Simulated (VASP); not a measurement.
# CaZn3 (Pm-3m) in VASP: a series of runs

Runs on CaZn3. Level: PBEsol. Tasks: single point.

Program: VASP 6.6.1. These are calculated values, not measurements. Logs are shortened: lines on timing, memory, paths and dates and some standing lists are left out, and cuts for length are marked.

### Step 1. The structure

It takes space group Pm-3m (No. 221, cubic). Conventional cell: a = 4.261 Å, b = 4.261 Å, c = 4.261 Å, α = 90.00°, β = 90.00°, γ = 90.00°. Ca (site symmetry m-3m) is surrounded by 12 Zn at 3.01 Å. Zn (site symmetry 4/mmm) is surrounded by 4 Ca at 3.01 Å and 8 Zn at 3.01 Å.

The cell comes from a database or a generator and needn't be the stable form of this composition.

### Step 2. Single point, PBEsol

INCAR reads:

```
ALGO = Normal ; EDIFF = 1E-6
ENCUT = 520 ; GGA = PS
ISIF = 2 ; ISMEAR = 1
LASPH = T ; LCHARG = T
LELF = T ; LREAL = F
LVHAR = T ; LWAVE = F
NBANDS = 31 ; NELM = 80
PREC = Accurate ; SIGMA = 0.05
```

KPOINTS reads:

```
k-points
0
Gamma
  5 5 5
```

POSCAR reads:

```
CaZn3
1.0
    4.2613539391      0.0000000000      0.0000000000
    0.0000000000      4.2613539391      0.0000000000
    0.0000000000      0.0000000000      4.2613539391
Ca Zn
1 3
Direct
    0.0000000000      0.0000000000      0.0000000000
    0.5000000000      0.5000000000      0.0000000000
    0.5000000000      0.0000000000      0.5000000000
    0.0000000000      0.5000000000      0.5000000000
```

Potentials or basis: VASP PAW PBE potentials, release 64 (Ca_sv, Zn).

Started as:

```
$ cat potpaw_PBE.64/Ca_sv/POTCAR potpaw_PBE.64/Zn/POTCAR > POTCAR
$ mpirun -np 1 vasp_std > vasp.out
```

OUTCAR:

```text
EDIFF = 1E-6
   ENCUT = 520
   GGA = PS
   ISIF = 2
   ISMEAR = 1
   LASPH = T
   LREAL = F
   NELM = 80
   PREC = Accurate

 ion  position               nearest neighbor table
   1  0.000  0.000  0.000-   2 3.01   3 3.01   4 3.01   3 3.01   4 3.01   2 3.01   4 3.01   4 3.01
                             2 3.01   3 3.01   3 3.01   2 3.01
   2  0.500  0.500  0.000-   1 3.01   3 3.01   4 3.01   3 3.01   4 3.01   1 3.01   3 3.01   3 3.01
                             1 3.01   4 3.01   4 3.01   1 3.01
   3  0.500  0.000  0.500-   1 3.01   2 3.01   4 3.01   1 3.01   2 3.01   2 3.01   4 3.01   2 3.01
                             1 3.01   4 3.01   1 3.01   4 3.01
   4  0.000  0.500  0.500-   1 3.01   2 3.01   3 3.01   1 3.01   2 3.01   1 3.01   3 3.01   1 3.01
                             2 3.01   3 3.01   2 3.01   3 3.01

  LATTYP: Found a simple cubic cell.
 ALAT       =     4.2613539391

  Lattice vectors:

 A1 = (   4.2613539391,   0.0000000000,   0.0000000000)
 A2 = (   0.0000000000,   4.2613539391,   0.0000000000)
 A3 = (   0.0000000000,   0.0000000000,   4.2613539391)

Analysis of symmetry for initial positions (statically):
=====================================================================
 Subroutine PRICEL returns:
 Original cell was already a primitive cell.

 Routine SETGRP: Setting up the symmetry group for a
 simple cubic supercell.

 Subroutine GETGRP returns: Found 48 space group operations
 (whereof 48 operations were pure point group operations)
 out of a pool of 48 trial point group operations.

The static configuration has the point symmetry O_h .

Analysis of symmetry for dynamics (positions and initial velocities):
=====================================================================
 Subroutine PRICEL returns:
 Original cell was already a primitive cell.

 Routine SETGRP: Setting up the symmetry group for a
 simple cubic supercell.

 Subroutine GETGRP returns: Found 48 space group operations
 (whereof 48 operations were pure point group operations)
 out of a pool of 48 trial point group operations.

The dynamic configuration has the point symmetry O_h .

 Subroutine INISYM returns: Found 48 space group operations
 (whereof 48 operations are pure point group operations),
 and found     1 'primitive' translations

----------------------------------------------------------------------------------------

                                     Primitive cell

  volume of cell :      77.3825

  direct lattice vectors                    reciprocal lattice vectors
     4.261353939  0.000000000  0.000000000     0.234667201  0.000000000  0.000000000
     0.000000000  4.261353939  0.000000000     0.000000000  0.234667201  0.000000000
     0.000000000  0.000000000  4.261353939     0.000000000  0.000000000  0.234667201

  length of vectors
     4.261353939  4.261353939  4.261353939     0.234667201  0.234667201  0.234667201

  position of ions in fractional coordinates (direct lattice)
     0.000000000  0.000000000  0.000000000
     0.500000000  0.500000000  0.000000000
     0.500000000  0.000000000  0.500000000
     0.000000000  0.500000000  0.500000000

  ion indices of the primitive-cell ions
   primitive index   ion index
                 1           1
                 2           2
                 3           3
                 4           4

----------------------------------------------------------------------------------------

 KPOINTS: k-points

Automatic generation of k-mesh.
 Grid dimensions read from file:
 generate k-points for:    5    5    5

 Generating k-lattice:

  Cartesian coordinates                     Fractional coordinates (reciprocal lattice)
     0.046933440  0.000000000  0.000000000     0.200000000  0.000000000  0.000000000
     0.000000000  0.046933440  0.000000000     0.000000000  0.200000000  0.000000000
     0.000000000  0.000000000  0.046933440     0.000000000  0.000000000  0.200000000

  Length of vectors
     0.046933440  0.046933440  0.046933440

  Shift w.r.t. Gamma in fractional coordinates (k-lattice)
     0.000000000  0.000000000  0.000000000

 Subroutine IBZKPT returns following result:
 ===========================================

 Found     10 irreducible k-points:

 Following reciprocal coordinates:
            Coordinates               Weight
  0.000000  0.000000  0.000000      1.000000
  0.200000  0.000000  0.000000      6.000000
  0.400000  0.000000  0.000000      6.000000
  0.200000  0.200000  0.000000     12.000000
  0.400000  0.200000  0.000000     24.000000
  0.400000  0.400000  0.000000     12.000000
  0.200000  0.200000  0.200000      8.000000
  0.400000  0.200000  0.200000     24.000000
  0.400000  0.400000  0.200000     24.000000
  0.400000  0.400000  0.400000      8.000000
   k-points           NKPTS =     10   k-points in BZ     NKDIM =     10   number of bands    NBANDS=     31
   number of dos      NEDOS =    301   number of ions     NIONS =      4
   total plane-waves  NPLWV =  32768
   dimension x,y,z NGX =    32 NGY =   32 NGZ =   32
   dimension x,y,z NGXF=    64 NGYF=   64 NGZF=   64
   ions per type =               1   3
   NGX,Y,Z   is equivalent  to a cutoff of  12.48, 12.48, 12.48 a.u.
   NGXF,Y,Z  is equivalent  to a cutoff of  24.97, 24.97, 24.97 a.u.
 SYSTEM =  unknown system
   PREC   = accura    normal or accurate (medium, high low for compatibility)
   ISTART =      0    job   : 0-new  1-cont  2-samecut
   ICHARG =      2    charge: 1-file 2-atom 10-const
   ISPIN  =      1    spin polarized calculation?
   LNONCOLLINEAR =      F non collinear calculations
   LSORBIT =      F    spin-orbit coupling
   LASPH  =      T    aspherical Exc in radial PAW
   ENCUT  =  520.0 eV  38.22 Ry    6.18 a.u.   7.92  7.92  7.92*2*pi/ulx,y,z
   NELM   =     80;   NELMIN=  2; NELMDL= -5     # of ELM steps
   EDIFF  = 0.1E-05   stopping-criterion for ELM
   LREAL  =      F    real-space projection
   EDIFFG = 0.1E-04   stopping-criterion for IOM
   NSW    =      0    number of steps for IOM
   IBRION =     -1    ionic relax: 0-MD 1-quasi-New 2-CG
   NFREE  =      0    steps in history (QN), initial steepest desc. (CG)
   ISIF   =      2    stress and relaxation
   ISYM   =      2    0-nonsym 1-usesym 2-fastsym
   POTIM  = 0.5000    time-step for ionic-motion
   TEBEG  =    0.0;   TEEND  =   0.0 temperature during run
   PSTRESS=    0.0 pullay stress
   NELECT =      46.0000    total number of electrons
   NUPDOWN=      -1.0000    fix difference up-down
   EMIN   =  10.00;   EMAX   =-10.00  energy-range for DOS
   EFERMI =   0.00;   METHOD = LEGACY
   ISMEAR =     1;   SIGMA  =   0.05  broadening in eV -4-tet -1-fermi 0-gaus
   EFERMI_NEDOS =   21; number of points for ismear=-14 and -15
   IALGO  =     38    algorithm
   IMIX   =      4    mixing-type and parameters
     AMIX     =   0.40;   BMIX     =  1.00
     AMIX_MAG =   1.60;   BMIX_MAG =  1.00
  volume/ion in A,a.u.               =      19.35       130.55
  Fermi-wavevector in a.u.,A,eV,Ry     =   1.376511  2.601229 25.780099  1.894784
  Thomas-Fermi vector in A             =   2.501749
   LORBIT       =      0    0 simple, 1 ext, 2 COOP (PROOUT), +10 PAW based schemes
   GGA     = PS    functional components
   LHFCALC =     F    Hartree Fock is set to
   AEXX    =    0.0000 exact exchange contribution
   IVDW    =     0    specifies the selected vdW correction
   LEPSILON=     F    determine dielectric tensor
   LRPA    =     F    only Hartree local field effects (RPA)
 non-spin polarized calculation
 Methfessel and Paxton  Order N= 1 SIGMA  =   0.05
  energy-cutoff  :      520.00
  volume of cell :       77.38
 maximum number of plane-waves:      2103
 NGX is ok and might be reduce to    32
   NGX = 15   NGY = 15   NGZ = 15

 number of electron      46.0000110 magnetization

 Free energy of the ion-electron system (eV)
  ---------------------------------------------------
  ext. energy  EPLUGINS =         0.00000000
  ---------------------------------------------------
  free energy    TOTEN  =        -7.11911967 eV

  energy without entropy =       -7.11781455  energy(sigma->0) =       -7.11868463

 E-fermi :   2.6963     XC(G=0): -10.5656

 val. band max:        2.5296175029   @ k =   0.4000   0.4000   0.4000
 cond. band min:       2.7072589050   @ k =   0.4000   0.2000   0.2000
 fundamental gap:      0.1776414021
 Fermi energy:         2.6963102268

 k-point     1 :       0.0000    0.0000    0.0000
  band No.  band energies     occupation
      1     -37.8100      2.00000
      2     -18.9672      2.00000
      3     -18.9672      2.00000
      4     -18.9672      2.00000
      5      -5.5397      2.00000
      6      -4.8615      2.00000
[... 23 lines left out ...]
     30       8.5130      0.00000
     31       8.5130      0.00000

 k-point     2 :       0.2000    0.0000    0.0000
  band No.  band energies     occupation
      1     -37.8092      2.00000
      2     -18.9861      2.00000
      3     -18.9663      2.00000
      4     -18.9663      2.00000
      5      -5.2040      2.00000
      6      -4.8227      2.00000
[... 23 lines left out ...]
     30       8.1683      0.00000
     31       9.4071      0.00000

 k-point     3 :       0.4000    0.0000    0.0000
  band No.  band energies     occupation
      1     -37.8080      2.00000
      2     -19.0165      2.00000
      3     -18.9651      2.00000
      4     -18.9651      2.00000
      5      -4.7828      2.00000
      6      -4.7734      2.00000
[... 23 lines left out ...]
     30       7.7656      0.00000
     31       8.9950      0.00000

 k-point     4 :       0.2000    0.2000    0.0000
  band No.  band energies     occupation
      1     -37.8085      2.00000
      2     -18.9861      2.00000
      3     -18.9829      2.00000
      4     -18.9655      2.00000
      5      -4.9479      2.00000
      6      -4.7922      2.00000
[... 159 lines left out ...]
     30       7.4896      0.00000
     31       9.2439      0.00000

 k-point     9 :       0.4000    0.4000    0.2000
  band No.  band energies     occupation
      1     -37.8057      2.00000
      2     -19.0065      2.00000
      3     -19.0053      2.00000
      4     -18.9775      2.00000
      5      -4.7789      2.00000
      6      -4.7295      2.00000
[... 23 lines left out ...]
     30       8.3846      0.00000
     31       8.5424      0.00000

 k-point    10 :       0.4000    0.4000    0.4000
  band No.  band energies     occupation
      1     -37.8047      2.00000
      2     -19.0023      2.00000
      3     -19.0006      2.00000
      4     -19.0006      2.00000
      5      -4.8379      2.00000
      6      -4.8168      2.00000
[... 23 lines left out ...]
     30       8.5727      0.00000
     31       8.5727      0.00000

------------------------ aborting loop because EDIFF is reached ----------------------------------------

  FORCE on cell =-STRESS in cart. coord.  units (eV):
  Direction    XX          YY          ZZ          XY          YZ          ZX
  --------------------------------------------------------------------------------------
  -------------------------------------------------------------------------------------
  Total       -0.3564796     -0.3564796     -0.3564796     -0.0000000     -0.0000000      0.0000000
  in kB       -7.3807829     -7.3807829     -7.3807829     -0.0000000     -0.0000000      0.0000000
  external PRESSURE =      -7.3807829 kB  Pullay stress =       0.0000000 kB

 VOLUME and BASIS-vectors are now :
 -----------------------------------------------------------------------------
  energy-cutoff  :      520.00
  volume of cell :       77.38
      direct lattice vectors                 reciprocal lattice vectors
     4.261353939  0.000000000  0.000000000     0.234667201  0.000000000  0.000000000
     0.000000000  4.261353939  0.000000000     0.000000000  0.234667201  0.000000000
     0.000000000  0.000000000  4.261353939     0.000000000  0.000000000  0.234667201

 POSITION                                       TOTAL-FORCE (eV/Angst)
 -----------------------------------------------------------------------------------
      0.00000      0.00000      0.00000         0.000000      0.000000      0.000000
      2.13068      2.13068      0.00000         0.000000      0.000000      0.000000
      2.13068      0.00000      2.13068         0.000000      0.000000      0.000000
      0.00000      2.13068      2.13068         0.000000      0.000000      0.000000
 -----------------------------------------------------------------------------------
    total drift:                                0.000000     -0.000000     -0.000000

  FREE ENERGIE OF THE ION-ELECTRON SYSTEM (eV)
  ---------------------------------------------------
  free  energy   TOTEN  =        -7.1191196667 eV

  energy  without entropy=       -7.1178145483  energy(sigma->0) =       -7.11868463
```

Run time: 24 s. Hardware: 1 thread of Intel Xeon Platinum 8259CL at 2.50GHz (Skylake/Cascade Lake), shared host; peak memory 0.18 GiB.

What came out:

```
Free energy            : -7.1191 eV
Pressure               : -0.7 GPa
Band gap on the k mesh : none (metal or under the smearing width)
```

Caveat: the PAW data sets were made with another functional, which shifts forces and pressure a little.

(Continued in part 2 of 2.)
